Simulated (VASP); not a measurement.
# K7Ta8HO24 (a cell with a defect) in VASP: single point with r2SCAN

Aim: the single point of K7Ta8HO24 (a cell with a defect) with r2SCAN.

Everything below comes from runs of VASP 6.6.1. Logs are shortened: lines on timing, memory, paths and dates and some standing lists are left out, and cuts for length are marked.

## Step 1: The cell of the first run

The cell holds a defect, 40 atoms: a = 7.904 Å, b = 7.904 Å, c = 7.904 Å, α = 90.00°, β = 90.00°, γ = 90.00°.

## Step 2: Single point, r2SCAN, collinear spin

POSCAR

```
K7Ta8HO24
1.0
    7.9039561230      0.0000000000      0.0000000000
    0.0000000000      7.9039561230      0.0000000000
    0.0000000000      0.0000000000      7.9039561230
Ta O K H
8 24 7 1
Direct
   -0.0006773952     -0.0103160373     -0.0258892707
    0.0144822752     -0.0143545760      0.4903296521
    0.0040564916      0.4892231112     -0.0200573615
    0.0135889259      0.4788951633      0.4820534393
    0.5039712080     -0.0089138469     -0.0151869459
    0.5090732500     -0.0134681860      0.4766182824
    0.5007658469      0.4875552941     -0.0160613435
    0.5066343367      0.4786249088      0.4811807279
   -0.0059836244      0.2471974936     -0.0002231015
    0.0490789817      0.0431561033      0.2496472831
    0.2455946752     -0.0064496944     -0.0020662571
   -0.0241260471      0.2491479433      0.5132510857
   -0.0192515171      0.0039292030      0.7432129802
    0.2426279178     -0.0001057242      0.5361366876
   -0.0021527762      0.7513463285      0.0218213206
   -0.0088172577      0.5107409621      0.2529750392
    0.2478327782      0.4930147727      0.0164321665
   -0.0228280594      0.7549950355      0.4877433930
   -0.0080517220      0.5285497560      0.7484887531
    0.2458656099      0.5071860297      0.5198845126
    0.5068022609      0.2462901894      0.0153435532
    0.4570887499      0.0141097945      0.2525022635
    0.7522753924     -0.0057686441      0.0371743985
    0.4855159446      0.2464791555      0.5189924998
    0.4999918072      0.0054578601      0.7526188094
    0.7463385780      0.0066577209      0.4925491031
    0.5033050811      0.7483881484      0.0180252157
    0.4944285818      0.5156228754      0.2529209731
    0.7492858630      0.4933908119      0.0165503083
    0.4862655023      0.7531251514      0.5084280307
    0.4928398514      0.5160073518      0.7526989136
    0.7417511749      0.5026121271      0.5152520606
    0.2547209400      0.2444430128      0.7492453929
    0.2528536053      0.7367456591      0.2417422076
    0.2568949938      0.7430695156      0.7461527339
    0.7552471674      0.2478714302      0.2428125871
    0.7452102988      0.2469432426      0.7415263449
    0.7480985561      0.7324455863      0.2455870639
    0.7437351852      0.7423681599      0.7370251619
    0.1609298162      0.0950549689      0.2279720562
```

INCAR.step1

```
ALGO     = Normal         # electronic algorithm
EDIFF    = 1E-4           # SCF threshold, eV
ENCUT    = 520            # plane-wave cutoff, eV
GGA      = PE             # functional
ISMEAR   = -1             # smearing method
ISPIN    = 2              # spin polarisation
LASPH    = T              # aspherical terms in the spheres
LCHARG   = F              # write CHGCAR
LMAXMIX  = 4              # l up to which the mixer works
LREAL    = Auto         
LWAVE    = T              # write WAVECAR
MAGMOM   = 0.09 0 0.09 0 0.09 0 0.09 0 0.12 0 0.14 0 -0.01 0 0.14 0 0.11 0 -0.01 0 0.13 0 0.13 0 -0.01 0 0.13 0 0.16 0 -0.01 0 0 0 0 0 0 0 0 0 # initial moments
NBANDS   = 178            # bands
NELM     = 150            # most SCF steps
NUPDOWN  = 2.0            # fixed moment
PREC     = Accurate       # precision mode
SIGMA    = 0.01           # smearing width, eV
```

INCAR.step2

```
ALGO     = Normal         # electronic algorithm
EDIFF    = 1E-6           # SCF threshold, eV
ENCUT    = 520            # plane-wave cutoff, eV
ISIF     = 2              # what is computed and relaxed
ISMEAR   = -1             # smearing method
ISPIN    = 2              # spin polarisation
ISTART   = 1            
LASPH    = T              # aspherical terms in the spheres
LCHARG   = T              # write CHGCAR
LELF     = T              # ELF
LMAXMIX  = 4              # l up to which the mixer works
LMIXTAU  = T            
LORBIT   = 11             # projections on sites
LREAL    = Auto         
LVHAR    = T            
LWAVE    = F              # write WAVECAR
MAGMOM   = 0.09 0 0.09 0 0.09 0 0.09 0 0.12 0 0.14 0 -0.01 0 0.14 0 0.11 0 -0.01 0 0.13 0 0.13 0 -0.01 0 0.13 0 0.16 0 -0.01 0 0 0 0 0 0 0 0 0 # initial moments
METAGGA  = R2SCAN         # meta-GGA
NBANDS   = 178            # bands
NELM     = 150            # most SCF steps
NUPDOWN  = 2.0            # fixed moment
PREC     = Accurate       # precision mode
SIGMA    = 0.01           # smearing width, eV
```

KPOINTS

```
k-points
0
Gamma
  1 1 1
```

Potentials or basis: VASP PAW PBE potentials, release 64 (Ta_pv, O, K_sv, H).

Command:

```sh
$ cat potpaw_PBE.64/Ta_pv/POTCAR potpaw_PBE.64/O/POTCAR potpaw_PBE.64/K_sv/POTCAR potpaw_PBE.64/H/POTCAR > POTCAR
$ cp INCAR.step1 INCAR
$ mpirun -np 1 vasp_gam > vasp.out
$ cp INCAR.step2 INCAR
$ mpirun -np 1 vasp_gam > vasp.out
```

OUTCAR:

```text
EDIFF = 1E-6
   ENCUT = 520
   ISIF = 2
   ISMEAR = -1
   ISPIN = 2
   ISTART = 1
   LASPH = T
   LORBIT = 11
   LREAL = Auto
   METAGGA = R2SCAN
   NELM = 150
   NUPDOWN = 2.0
   PREC = Accurate

 ion  position               nearest neighbor table
   1  0.999  0.990  0.974-  13 1.83  15 1.92  11 1.96  23 2.02   9 2.05  10 2.25  35 3.35  33 3.36
                            39 3.38  37 3.40  36 3.52  34 3.53  38 3.56
   2  0.014  0.986  0.490-  14 1.84  18 1.85  10 1.97  13 2.02  12 2.11  26 2.13  34 3.36  35 3.38
                            33 3.46  39 3.48  38 3.49  36 3.51  37 3.57
   3  0.004  0.489  0.980-  19 1.86   9 1.92  17 1.95  29 2.03  15 2.10  16 2.17  33 3.32  37 3.38
                            35 3.38  36 3.44  39 3.45  34 3.46  38 3.49
   4  0.014  0.479  0.482-  16 1.84  12 1.86  20 1.87  19 2.15  32 2.17  18 2.20  36 3.33  34 3.37
                            33 3.40  38 3.45  37 3.47  35 3.52  39 3.60
   5  0.504  0.991  0.985-  25 1.84  27 1.94  23 2.01  21 2.03  11 2.04  22 2.16  35 3.35  39 3.36
                            33 3.37  37 3.38  34 3.48  38 3.49  36 3.50
   6  0.509  0.987  0.477-  22 1.83  30 1.87  26 1.89  24 2.09  14 2.16  25 2.19  38 3.31  39 3.38
                            34 3.38  36 3.39  37 3.48  35 3.49  33 3.58
   7  0.501  0.488  0.984-  31 1.84  21 1.92  29 1.98  17 2.02  27 2.08  28 2.14  33 3.30  37 3.32
                            35 3.37  39 3.40  36 3.44  38 3.44  34 3.45
   8  0.507  0.479  0.481-  28 1.83  24 1.87  32 1.89  20 2.10  31 2.17  30 2.19  36 3.28  38 3.34
                            37 3.34  34 3.43  33 3.45  39 3.46  35 3.56
   9  0.994  0.247  1.000-   3 1.92   1 2.05  36 2.69  37 2.83  33 2.86
  10  0.049  0.043  0.250-  40 0.99   2 1.97   1 2.25  36 2.83
  11  0.246  0.994  0.998-   1 1.96   5 2.04  33 2.79  34 2.80  35 2.81
  12  0.976  0.249  0.513-   4 1.86   2 2.11  37 2.57  36 2.76  33 2.89
  13  0.981  0.004  0.743-   1 1.83   2 2.02  37 2.67  39 2.79  33 2.88
  14  0.243  1.000  0.536-   2 1.84   6 2.16  33 2.57  35 2.62
  15  0.998  0.751  0.022-   1 1.92   3 2.10  38 2.65  34 2.66
  16  0.991  0.511  0.253-   4 1.84   3 2.17  38 2.60  34 2.73  36 2.79
  17  0.248  0.493  0.016-   3 1.95   7 2.02  34 2.62  33 2.88
  18  0.977  0.755  0.488-   2 1.85   4 2.20  38 2.64  39 2.70
  19  0.992  0.529  0.748-   3 1.86   4 2.15  39 2.59  35 2.69
  20  0.246  0.507  0.520-   4 1.87   8 2.10  35 2.58  33 2.76  34 2.85
  21  0.507  0.246  0.015-   7 1.92   5 2.03  36 2.66  37 2.87
  22  0.457  0.014  0.253-   6 1.83   5 2.16  34 2.72
  23  0.752  0.994  0.037-   5 2.01   1 2.02  36 2.58  38 2.64
  24  0.486  0.246  0.519-   8 1.87   6 2.09  33 2.58  37 2.70
  25  0.500  0.005  0.753-   5 1.84   6 2.19  33 2.71  37 2.72  35 2.83  39 2.84
  26  0.746  0.007  0.493-   6 1.89   2 2.13  37 2.73  36 2.75  39 2.85
  27  0.503  0.748  0.018-   5 1.94   7 2.08  38 2.64  34 2.66
  28  0.494  0.516  0.253-   8 1.83   7 2.14  34 2.59  38 2.64
  29  0.749  0.493  0.017-   7 1.98   3 2.03  38 2.62  36 2.64
  30  0.486  0.753  0.508-   6 1.87   8 2.19  35 2.61  39 2.72  34 2.80
  31  0.493  0.516  0.753-   7 1.84   8 2.17  35 2.59  39 2.67  33 2.85
  32  0.742  0.503  0.515-   8 1.89   4 2.17  39 2.58  37 2.70  38 2.80
  33  0.255  0.244  0.749-  14 2.57  24 2.58  25 2.71  20 2.76  11 2.79  31 2.85   9 2.86  13 2.88
                            17 2.88  12 2.89   7 3.30   3 3.32   1 3.36   5 3.37   4 3.40   8 3.45
[... 276 lines left out ...]
      3     -33.9576      1.00000
      4     -33.8566      1.00000
      5     -33.6829      1.00000
      6     -33.6741      1.00000
[... 152 lines left out ...]
    159       6.9605      0.00000
    160       6.9759      0.00000
 Fermi energy:         1.5054216250

 spin component 2

 k-point     1 :       0.0000    0.0000    0.0000
  band No.  band energies     occupation
      1     -34.0761      1.00000
      2     -33.9990      1.00000
      3     -33.9569      1.00000
      4     -33.8153      1.00000
      5     -33.6693      1.00000
      6     -33.6402      1.00000
[... 152 lines left out ...]
    159       7.0835      0.00000
    160       7.2284      0.00000
 [bands above 160 left out]

------------------------ aborting loop because EDIFF is reached ----------------------------------------

  FORCE on cell =-STRESS in cart. coord.  units (eV):
  Direction    XX          YY          ZZ          XY          YZ          ZX
  --------------------------------------------------------------------------------------
  -------------------------------------------------------------------------------------
  Total       13.8372428     23.3394095     38.1253559     -0.8009689      1.0772922     -0.0076953
  in kB       44.8979573     75.7298128    123.7060462     -2.5989187      3.4955100     -0.0249691
  external PRESSURE =      81.4446055 kB  Pullay stress =       0.0000000 kB

 VOLUME and BASIS-vectors are now :
 -----------------------------------------------------------------------------
  energy-cutoff  :      520.00
  volume of cell :      493.78
      direct lattice vectors                 reciprocal lattice vectors
     7.903956123  0.000000000  0.000000000     0.126518921  0.000000000  0.000000000
     0.000000000  7.903956123  0.000000000     0.000000000  0.126518921  0.000000000
     0.000000000  0.000000000  7.903956123     0.000000000  0.000000000  0.126518921

 POSITION                                       TOTAL-FORCE (eV/Angst)
 -----------------------------------------------------------------------------------
      7.89860      7.82242      7.69933        -0.085532      0.120623      0.111935
      0.11447      7.79050      3.87554        -0.096141      0.100972      0.122514
      0.03206      3.86680      7.74542         0.023077      0.099226      0.181198
      0.10741      3.78517      3.81013        -0.078786      0.083601      0.071988
      3.98337      7.83350      7.78392        -0.064504      0.112887      0.155248
      4.02369      7.79750      3.76717        -0.130436      0.073180      0.104306
[... 32 lines left out ...]
      5.87845      5.86765      5.82541        -0.020606      0.090515      0.091969
      1.27198      0.75131      1.80188        -0.524264     -0.193318      0.164715
 -----------------------------------------------------------------------------------
    total drift:                                0.018069      0.004420     -0.004169

  FREE ENERGIE OF THE ION-ELECTRON SYSTEM (eV)
  ---------------------------------------------------
  free  energy   TOTEN  =      -684.5864126728 eV

  energy  without entropy=     -684.5863383258  energy(sigma->0) =     -684.58637550

 total charge

# of ion       s       p       d       tot
------------------------------------------
    1        0.349   6.360   2.218   8.927
    2        0.364   6.380   2.176   8.920
    3        0.343   6.354   2.171   8.868
    4        0.358   6.358   2.212   8.929
    5        0.342   6.357   2.169   8.869
    6        0.360   6.372   2.205   8.936
[... 32 lines left out ...]
   39        1.965   5.708   0.051   7.724
   40        0.574   0.121   0.000   0.696
--------------------------------------------------
tot         54.833 176.197  17.904 248.934

 magnetization (x)

# of ion       s       p       d       tot
------------------------------------------
    1       -0.000  -0.000   0.191   0.191
    2       -0.000  -0.000  -0.000  -0.000
    3       -0.000  -0.000   0.188   0.188
    4       -0.000  -0.000  -0.000  -0.001
    5        0.000  -0.000   0.202   0.202
    6       -0.000  -0.000  -0.000  -0.000
[... 32 lines left out ...]
   39       -0.000  -0.000   0.000  -0.000
   40        0.000  -0.000   0.000  -0.000
--------------------------------------------------
tot          0.012   0.849   0.777   1.638
```

Run time: 19 min. Hardware: 1 thread of Intel Xeon Platinum 8375C at 2.90GHz (Ice Lake), shared host; peak memory 0.78 GiB.

Results:

| Quantity | Value |
| --- | --- |
| Free energy | -684.5864 eV |
| Pressure | 8.1 GPa |
| Largest force | 0.689 eV/Å |
| Net moment | 2.00 μB per cell |
| Site moments | Ta +0.19, -0.00, +0.20 (each value once); O +0.10, -0.00, +0.11, +0.00, -0.01, +0.12, +0.09, +0.14 (each value once); K +0.00, -0.00 (each value once); H -0.00 μB |
| Valence electrons inside the program's atomic spheres | Ta 8.93, 8.92, 8.87, 8.94, 8.89 (each value once); O 5.10, 5.22, 5.08, 5.14, 5.17, 5.13, 5.09, 5.11, 5.12 (each value once); K 7.72, 7.73, 7.74 (each value once); H 0.70 |

Forces on the atoms (eV/Å):
```
Ta  -0.086  0.121  0.112
Ta  -0.096  0.101  0.123
Ta   0.023  0.099  0.181
Ta  -0.079  0.084  0.072
Ta  -0.065  0.113  0.155
Ta  -0.130  0.073  0.104
Ta  -0.134  0.087  0.177
Ta  -0.129  0.092  0.062
O    0.037 -0.077 -0.048
O    0.567  0.287 -0.266
O    0.089 -0.005 -0.077
O    0.100 -0.114 -0.003
O   -0.042 -0.065 -0.048
O    0.094 -0.011 -0.048
O    0.009 -0.081 -0.031
O    0.036 -0.099 -0.181
O    0.028 -0.077 -0.044
O    0.093 -0.103 -0.020
O    0.019 -0.070 -0.052
O    0.064 -0.031 -0.066
O   -0.043 -0.041 -0.044
O   -0.016  0.038 -0.148
O    0.031 -0.025 -0.028
O    0.007 -0.083 -0.059
O    0.070 -0.040 -0.063
O    0.135 -0.011 -0.104
O   -0.003 -0.087 -0.076
O    0.002 -0.112 -0.140
O    0.052 -0.012 -0.098
O    0.035 -0.101 -0.046
O    0.024 -0.072 -0.059
O    0.138 -0.030 -0.072
K   -0.064  0.069  0.051
K   -0.035  0.071  0.113
K   -0.072  0.053  0.084
K   -0.043  0.020  0.124
K   -0.037  0.032  0.089
K   -0.033  0.111  0.116
K   -0.021  0.091  0.092
H   -0.524 -0.193  0.165
```

Caveat: the k points lie up to 0.79 Å⁻¹ apart; the PAW data sets were made with another functional, which shifts forces and pressure a little; the total moment is fixed, so each spin has its own Fermi level and the state may be an excited one.
